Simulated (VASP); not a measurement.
# Rb2Te (Fm-3m): band edges, masses and strain, part 4 of 9

Wanted: where the band edges of Rb2Te lie, how heavy the carriers are and how strain moves the gap. The start is a computed cell from the Materials Project.

VASP 6.6.1, plane waves and PAW; the level of theory is named at each step.

So far, least gap on mesh and path (eV): step 3 (bands on a dense mesh, LDA) 1.66; step 5 (bands with spin-orbit coupling, LDA, spin-orbit coupling) 1.48.

**7. Dielectric tensor, Born charges and zone-centre modes**

This step: LDA; plane waves and PAW (Rb_sv, Te) (VASP 6.6.1).

Perturbation theory gives the screening, the Born charges and the zone-centre modes; it wants a tight threshold.

INCAR reads:

```
SYSTEM = Rb2Te
PREC = Accurate
ENCUT = 400
EDIFF = 1E-08
NELM = 100
ISMEAR = 0
SIGMA = 0.02
LREAL = .FALSE.
ALGO = Normal
GGA = CA
NBANDS = 18
LORBIT = 11
LWAVE = .FALSE.
LCHARG = .FALSE.
KPAR = 4
IBRION = 8
LEPSILON = .TRUE.
```

POSCAR reads:

```
Rb2Te
1.0
    0.0000000000      4.2811040000      4.2811040000
    4.2811040000      0.0000000000      4.2811040000
    4.2811040000      4.2811040000      0.0000000000
Rb Te
2 1
Direct
    0.2500000000      0.2500000000      0.2500000000
    0.7500000000      0.7500000000      0.7500000000
    0.0000000000      0.0000000000      0.0000000000
```

KPOINTS reads:

```
Automatic mesh
0
Gamma
8 8 8
0 0 0
```

The projector-augmented-wave data sets are Rb_sv and Te (LDA family, release 64).

On the command line:

```console
$ mpirun -np 4 vasp_std
```

Output:

```text
[... set-up lines as in an earlier step ...]
 entering main loop
       N       E                     dE             d eps       ncg     rms          rms(c)
DAV:   1     0.120050423802E+03    0.12005E+03   -0.83041E+03  1044   0.851E+02
DAV:   2     0.138559718925E+01   -0.11866E+03   -0.11634E+03  1252   0.193E+02
DAV:   3    -0.954193883026E+01   -0.10928E+02   -0.10904E+02  1760   0.546E+01
DAV:   4    -0.975539644833E+01   -0.21346E+00   -0.21337E+00  1468   0.777E+00
DAV:   5    -0.976411540536E+01   -0.87190E-02   -0.87184E-02  1590   0.113E+00    0.384E+00
DAV:   6    -0.903991414241E+01    0.72420E+00   -0.14608E+00  1188   0.397E+00    0.280E+00
DAV:   7    -0.891334334924E+01    0.12657E+00   -0.10118E+00  1170   0.288E+00    0.156E+00
DAV:   8    -0.892079404110E+01   -0.74507E-02   -0.19807E-01  1138   0.143E+00    0.284E-01
DAV:   9    -0.891407179072E+01    0.67223E-02   -0.44062E-02  1202   0.578E-01    0.235E-01
DAV:  10    -0.891486421158E+01   -0.79242E-03   -0.39797E-03  1406   0.188E-01    0.850E-02
DAV:  11    -0.891560828240E+01   -0.74407E-03   -0.10140E-03  1112   0.151E-01    0.361E-02
DAV:  12    -0.891560922996E+01   -0.94756E-06   -0.12837E-04  1432   0.537E-02    0.151E-02
DAV:  13    -0.891563601225E+01   -0.26782E-04   -0.43559E-05  1118   0.289E-02    0.112E-02
DAV:  14    -0.891563437605E+01    0.16362E-05   -0.84469E-06  1456   0.111E-02    0.655E-03
DAV:  15    -0.891563461528E+01   -0.23923E-06   -0.57545E-07  1184   0.366E-03    0.172E-03
DAV:  16    -0.891563459827E+01    0.17010E-07   -0.13639E-07  1328   0.128E-03    0.657E-04
DAV:  17    -0.891563459973E+01   -0.14618E-08   -0.10644E-08   984   0.505E-04
   1 F= -.89156346E+01 E0= -.89156346E+01  d E =-.198534E-28
 Linear response reoptimize wavefunctions to high precision
DAV:   1    -0.891563459996E+01   -0.22737E-09   -0.16993E-09   954   0.181E-04
DAV:   2    -0.891563459999E+01   -0.30923E-10   -0.45025E-10   682   0.903E-05
 Linear response G [H, r] |phi>, progress :
  Direction:   1
       N       E                     dE             d eps       ncg     rms
RMM:   1    -0.836033308241E+02   -0.83603E+02    0.79013E+02  2027   0.110E+02
RMM:   2    -0.896880280134E+02   -0.60847E+01   -0.20564E+01  2131   0.242E+01
RMM:   3    -0.902731352346E+02   -0.58511E+00   -0.51478E+00  2465   0.751E+00
RMM:   4    -0.903629291916E+02   -0.89794E-01   -0.12934E+00  2499   0.287E+00
RMM:   5    -0.903882570444E+02   -0.25328E-01   -0.39518E-01  2555   0.141E+00
RMM:   6    -0.903913241685E+02   -0.30671E-02   -0.39035E-02  2594   0.732E-01
RMM:   7    -0.903933723845E+02   -0.20482E-02   -0.47930E-02  2628   0.397E-01
RMM:   8    -0.903937978060E+02   -0.42542E-03    0.78711E-03  2650   0.200E-01
RMM:   9    -0.903938725525E+02   -0.74747E-04   -0.43430E-03  2656   0.112E-01
RMM:  10    -0.903939079963E+02   -0.35444E-04    0.70235E-03  2601   0.629E-02
RMM:  11    -0.903939405507E+02   -0.32554E-04   -0.18410E-03  2509   0.358E-02
RMM:  12    -0.903939629810E+02   -0.22430E-04    0.24558E-03  2438   0.216E-02
RMM:  13    -0.903939642934E+02   -0.13124E-05    0.24660E-05  2397   0.144E-02
RMM:  14    -0.903939420893E+02    0.22204E-04    0.16202E-03  2324   0.107E-02
RMM:  15    -0.903939552941E+02   -0.13205E-04    0.50044E-04  2309   0.866E-03
RMM:  16    -0.903939340019E+02    0.21292E-04    0.10705E-03  2285   0.761E-03
RMM:  17    -0.903939434403E+02   -0.94383E-05    0.49683E-04  2264   0.698E-03
RMM:  18    -0.903939282335E+02    0.15207E-04    0.96803E-04  2233   0.666E-03
RMM:  19    -0.903939379635E+02   -0.97299E-05    0.78378E-04  2216   0.648E-03
RMM:  20    -0.903939291059E+02    0.88576E-05    0.95769E-04  2175   0.639E-03
 Linear response G [H, r] |phi>, progress :
  Direction:   2
       N       E                     dE             d eps       ncg     rms
RMM:   1    -0.835415853440E+02   -0.83542E+02    0.78921E+02  2061   0.108E+02
RMM:   2    -0.895423662706E+02   -0.60008E+01   -0.20247E+01  2122   0.235E+01
RMM:   3    -0.901165983685E+02   -0.57423E+00   -0.54613E+00  2471   0.771E+00
RMM:   4    -0.902089975027E+02   -0.92399E-01   -0.14359E+00  2500   0.299E+00
RMM:   5    -0.902350970034E+02   -0.26100E-01   -0.43659E-01  2568   0.150E+00
RMM:   6    -0.902381575792E+02   -0.30606E-02   -0.11923E-01  2588   0.802E-01
RMM:   7    -0.902403386124E+02   -0.21810E-02   -0.19387E-02  2614   0.438E-01
RMM:   8    -0.902400199890E+02    0.31862E-03   -0.11708E-02  2652   0.226E-01
RMM:   9    -0.902404157297E+02   -0.39574E-03    0.47066E-03  2642   0.124E-01
RMM:  10    -0.902403715357E+02    0.44194E-04   -0.10043E-03  2600   0.693E-02
RMM:  11    -0.902404422066E+02   -0.70671E-04    0.28983E-03  2485   0.385E-02
RMM:  12    -0.902403991702E+02    0.43036E-04    0.28021E-03  2413   0.235E-02
RMM:  13    -0.902404180301E+02   -0.18860E-04    0.83595E-04  2367   0.151E-02
RMM:  14    -0.902404548452E+02   -0.36815E-04    0.56678E-04  2295   0.106E-02
RMM:  15    -0.902404342879E+02    0.20557E-04    0.10267E-03  2247   0.792E-03
RMM:  16    -0.902404474506E+02   -0.13163E-04    0.80385E-04  2190   0.654E-03
RMM:  17    -0.902404390749E+02    0.83758E-05    0.81426E-04  2181   0.573E-03
RMM:  18    -0.902404443986E+02   -0.53238E-05    0.70076E-04  2177   0.527E-03
RMM:  19    -0.902404387842E+02    0.56144E-05    0.70159E-04  2138   0.499E-03
RMM:  20    -0.902404438860E+02   -0.51018E-05    0.67079E-04  2110   0.483E-03
RMM:  21    -0.902404427055E+02    0.11805E-05    0.67915E-04  2059   0.473E-03
RMM:  22    -0.902404453320E+02   -0.26264E-05    0.66259E-04  2012   0.468E-03
 Linear response G [H, r] |phi>, progress :
  Direction:   3
       N       E                     dE             d eps       ncg     rms
RMM:   1    -0.817719659999E+02   -0.81772E+02    0.80027E+02  1953   0.106E+02
RMM:   2    -0.891468293131E+02   -0.73749E+01   -0.16533E+01  2057   0.223E+01
RMM:   3    -0.896468797479E+02   -0.50005E+00   -0.39176E+00  2387   0.676E+00
RMM:   4    -0.897156866376E+02   -0.68807E-01   -0.83614E-01  2347   0.230E+00
RMM:   5    -0.897332288863E+02   -0.17542E-01   -0.25021E-01  2490   0.109E+00
RMM:   6    -0.897356161781E+02   -0.23873E-02   -0.72020E-02  2495   0.556E-01
RMM:   7    -0.897367621733E+02   -0.11460E-02   -0.25164E-02  2546   0.297E-01
RMM:   8    -0.897370854111E+02   -0.32324E-03   -0.95109E-03  2542   0.160E-01
RMM:   9    -0.897371682926E+02   -0.82882E-04   -0.27448E-03  2546   0.910E-02
RMM:  10    -0.897371968885E+02   -0.28596E-04    0.86445E-04  2505   0.511E-02
RMM:  11    -0.897372059086E+02   -0.90201E-05   -0.85077E-04  2401   0.296E-02
RMM:  12    -0.897372104350E+02   -0.45264E-05    0.80401E-05  2346   0.182E-02
[...]
RMM:  17    -0.125193074065E+01    0.89066E-06   -0.23896E-05  3665   0.447E-04    0.910E-05
RMM:  18    -0.125193040099E+01    0.33966E-06   -0.14527E-05  3240   0.333E-04    0.588E-05
RMM:  19    -0.125193005309E+01    0.34791E-06   -0.74584E-06  3271   0.277E-04    0.408E-06
 change of polarisation eV/A/(eV/A) component  1 :     2.230     0.201     0.065
 dielectric tensor                  component  1 :     3.572     0.232     0.075
 Linear response to external field, progress :
  Direction:   2
       N       E                     dE             d eps       ncg     rms          rms(c)
RMM:   1    -0.126580890480E+01   -0.12658E+01   -0.33359E+00  4775   0.394E+00
RMM:   2    -0.137176317428E+01   -0.10595E+00   -0.21443E-01  4637   0.134E+00    0.265E+00
RMM:   3    -0.118963257110E+01    0.18213E+00   -0.23479E-01  3953   0.190E+00    0.122E+00
RMM:   4    -0.119858885324E+01   -0.89563E-02   -0.23693E-01  4011   0.180E+00    0.341E-01
RMM:   5    -0.124648132285E+01   -0.47892E-01   -0.47433E-02  4578   0.645E-01    0.689E-02
RMM:   6    -0.124951235465E+01   -0.30310E-02   -0.14878E-02  5050   0.252E-01    0.464E-02
RMM:   7    -0.125141054326E+01   -0.18982E-02   -0.73894E-03  4521   0.124E-01    0.289E-02
RMM:   8    -0.125145753946E+01   -0.46996E-04   -0.50921E-03  4409   0.737E-02    0.342E-02
RMM:   9    -0.125193660671E+01   -0.47907E-03   -0.18797E-03  4999   0.377E-02    0.111E-02
RMM:  10    -0.125193715625E+01   -0.54954E-06   -0.14642E-03  5036   0.204E-02    0.644E-03
RMM:  11    -0.125191011196E+01    0.27044E-04   -0.52487E-04  5421   0.100E-02    0.171E-03
RMM:  12    -0.125194392862E+01   -0.33817E-04   -0.36493E-04  5162   0.538E-03    0.139E-03
RMM:  13    -0.125194239599E+01    0.15326E-05   -0.17689E-04  5257   0.290E-03    0.109E-03
RMM:  14    -0.125193367254E+01    0.87235E-05   -0.12517E-04  4536   0.176E-03    0.625E-05
RMM:  15    -0.125193509673E+01   -0.14242E-05   -0.66325E-05  4179   0.976E-04    0.246E-04
RMM:  16    -0.125193314139E+01    0.19553E-05   -0.43871E-05  3715   0.624E-04    0.158E-04
RMM:  17    -0.125193215493E+01    0.98646E-06   -0.26063E-05  3812   0.445E-04    0.474E-05
RMM:  18    -0.125193242311E+01   -0.26818E-06   -0.16827E-05  3256   0.324E-04    0.563E-05
RMM:  19    -0.125193234374E+01    0.79366E-07   -0.11187E-05  3087   0.267E-04    0.257E-05
RMM:  20    -0.125193233557E+01    0.81751E-08   -0.69319E-06  2967   0.237E-04    0.136E-05
RMM:  21    -0.125193228742E+01    0.48149E-07   -0.50586E-06  2864   0.221E-04    0.456E-06
 change of polarisation eV/A/(eV/A) component  2 :     0.150     2.230    -0.067
 dielectric tensor                  component  2 :     0.173     3.572    -0.077
 Linear response to external field, progress :
  Direction:   3
       N       E                     dE             d eps       ncg     rms          rms(c)
RMM:   1    -0.126576460910E+01   -0.12658E+01   -0.33355E+00  4776   0.394E+00
RMM:   2    -0.137175598866E+01   -0.10599E+00   -0.21436E-01  4640   0.134E+00    0.265E+00
RMM:   3    -0.118980704325E+01    0.18195E+00   -0.23645E-01  3958   0.190E+00    0.122E+00
RMM:   4    -0.119864838336E+01   -0.88413E-02   -0.23723E-01  4014   0.180E+00    0.340E-01
RMM:   5    -0.124645035112E+01   -0.47802E-01   -0.47321E-02  4581   0.644E-01    0.692E-02
RMM:   6    -0.124950154677E+01   -0.30512E-02   -0.14874E-02  5053   0.252E-01    0.466E-02
RMM:   7    -0.125140267204E+01   -0.19011E-02   -0.71592E-03  4507   0.124E-01    0.286E-02
RMM:   8    -0.125147798958E+01   -0.75318E-04   -0.46431E-03  4411   0.736E-02    0.344E-02
RMM:   9    -0.125193522005E+01   -0.45723E-03   -0.18275E-03  5017   0.378E-02    0.113E-02
RMM:  10    -0.125193639618E+01   -0.11761E-05   -0.13217E-03  5041   0.206E-02    0.671E-03
RMM:  11    -0.125190721921E+01    0.29177E-04   -0.47028E-04  5420   0.102E-02    0.181E-03
RMM:  12    -0.125194198139E+01   -0.34762E-04   -0.35717E-04  5156   0.547E-03    0.151E-03
RMM:  13    -0.125193975126E+01    0.22301E-05   -0.14935E-04  5245   0.297E-03    0.114E-03
RMM:  14    -0.125193141406E+01    0.83372E-05   -0.12309E-04  4543   0.180E-03    0.584E-05
RMM:  15    -0.125193268881E+01   -0.12748E-05   -0.57409E-05  4209   0.100E-03    0.267E-04
RMM:  16    -0.125193059558E+01    0.20932E-05   -0.42534E-05  3693   0.636E-04    0.172E-04
RMM:  17    -0.125192985681E+01    0.73877E-06   -0.21820E-05  3695   0.447E-04    0.819E-05
RMM:  18    -0.125192984299E+01    0.13825E-07   -0.16179E-05  3311   0.328E-04    0.540E-05
RMM:  19    -0.125192982794E+01    0.15053E-07   -0.83350E-06  3271   0.267E-04    0.146E-05
RMM:  20    -0.125192991652E+01   -0.88583E-07   -0.68117E-06  2920   0.230E-04    0.181E-05
RMM:  21    -0.125192989724E+01    0.19278E-07   -0.36991E-06  2932   0.212E-04    0.250E-06
 change of polarisation eV/A/(eV/A) component  3 :     0.008     0.063     2.230
 dielectric tensor                  component  3 :     0.009     0.072     3.572
 Linear response DOF=           2
 Linear response progress:
  Degree of freedom:   1/  2
       N       E                     dE             d eps       ncg     rms          rms(c)
RMM:   1    -0.231991079091E+00   -0.23199E+00    0.20805E-01  5883   0.289E+00
RMM:   2    -0.236770566194E+00   -0.47795E-02   -0.22482E-02  6675   0.694E-01    0.447E-02
RMM:   3    -0.238456921952E+00   -0.16864E-02   -0.32330E-03  8107   0.226E-01    0.300E-02
RMM:   4    -0.238537541535E+00   -0.80620E-04   -0.66134E-05  8318   0.339E-02    0.201E-02
RMM:   5    -0.238609014545E+00   -0.71473E-04   -0.17454E-05  7946   0.190E-02    0.142E-03
RMM:   6    -0.238608160811E+00    0.85373E-06   -0.45566E-06  8907   0.694E-03    0.107E-03
RMM:   7    -0.238612111221E+00   -0.39504E-05   -0.38412E-07  8760   0.260E-03    0.355E-04
RMM:   8    -0.238612707587E+00   -0.59637E-06   -0.32354E-07  8645   0.128E-03    0.147E-04
RMM:   9    -0.238612340776E+00    0.36681E-06   -0.58898E-08  8861   0.710E-04    0.641E-05
RMM:  10    -0.238612254375E+00    0.86401E-07   -0.31557E-08  8697   0.406E-04    0.413E-05
RMM:  11    -0.238612215778E+00    0.38597E-07    0.18362E-08  8810   0.270E-04    0.132E-05
RMM:  12    -0.238612250725E+00   -0.34946E-07   -0.34977E-08  8735   0.194E-04    0.757E-06
RMM:  13    -0.238612267931E+00   -0.17207E-07   -0.15365E-08  8662   0.157E-04    0.549E-06
RMM:  14    -0.238612263171E+00    0.47606E-08   -0.23496E-08  8312   0.136E-04    0.335E-06
 first order change of Fermi-energy  -0.17143E+00
 force on displaced ion       1 direction 1 :  -1.030  -0.000  -0.000
 Born effective charge ion    1 direction 1 :   0.978   0.000   0.000
 Linear response progress:
  Degree of freedom:   2/  2
       N       E                     dE             d eps       ncg     rms          rms(c)
RMM:   1    -0.554252101405E-01   -0.55425E-01    0.60356E-02  4514   0.628E-01
RMM:   2    -0.551920402030E-01    0.23317E-03   -0.24697E-03  4158   0.159E-01    0.713E-02
RMM:   3    -0.553336262368E-01   -0.14159E-03   -0.36414E-04  4065   0.629E-02    0.465E-02
RMM:   4    -0.555048730425E-01   -0.17125E-03   -0.97586E-05  4186   0.344E-02    0.137E-02
RMM:   5    -0.556017601984E-01   -0.96887E-04   -0.25280E-05  4209   0.164E-02    0.657E-03
RMM:   6    -0.555949984326E-01    0.67618E-05   -0.38795E-06  4334   0.647E-03    0.250E-03
RMM:   7    -0.555966656640E-01   -0.16672E-05   -0.13726E-06  4510   0.246E-03    0.897E-04
RMM:   8    -0.555938330639E-01    0.28326E-05    0.46719E-06  4888   0.101E-03    0.550E-04
RMM:   9    -0.555937599143E-01    0.73150E-07   -0.24421E-07  4869   0.483E-04    0.267E-04
RMM:  10    -0.555937107638E-01    0.49150E-07    0.19667E-06  5047   0.220E-04    0.178E-05
RMM:  11    -0.555937080733E-01    0.26905E-08   -0.77699E-07  5162   0.123E-04    0.680E-06
RMM:  12    -0.555936965878E-01    0.11485E-07    0.38414E-07  5343   0.655E-05    0.836E-06
RMM:  13    -0.555936886759E-01    0.79119E-08   -0.12362E-08  5288   0.431E-05    0.601E-06
 first order change of Fermi-energy  -0.92956E-03
 force on displaced ion       3 direction 1 :  -1.433   0.000   0.000
 Born effective charge ion    3 direction 1 :  -1.956   0.000   0.000
 Born effective charges drift removed
 Linear response finished
```

It took 3.4 min on 4 MPI ranks of Intel Xeon 6975P-C (Granite Rapids), shared host; peak memory 2.2 GiB; 13 min of CPU time.

(Continued in part 5 of 9.)

[Lines on the potential files, build, host, timing and source positions are cut from VASP's logs without a mark.]

[Logs are printed without paths, hosts, clocks, repeated set-up lines and the standing remarks that a program may print on its own settings, such as how far it seeks lower states.]

[Hosts, paths, dates, database ids (printed as entryN), source tags and the programs' standing remarks are cut or masked in the printed files.]

[In band tables of VASP the shares of atoms and orbitals are scaled to a sum of 1 inside the atoms' spheres.]

[Gaps and slopes under strain along one axis are those of the sampled path and mesh points; where strain splits equal valleys, another of them can be the edge.]
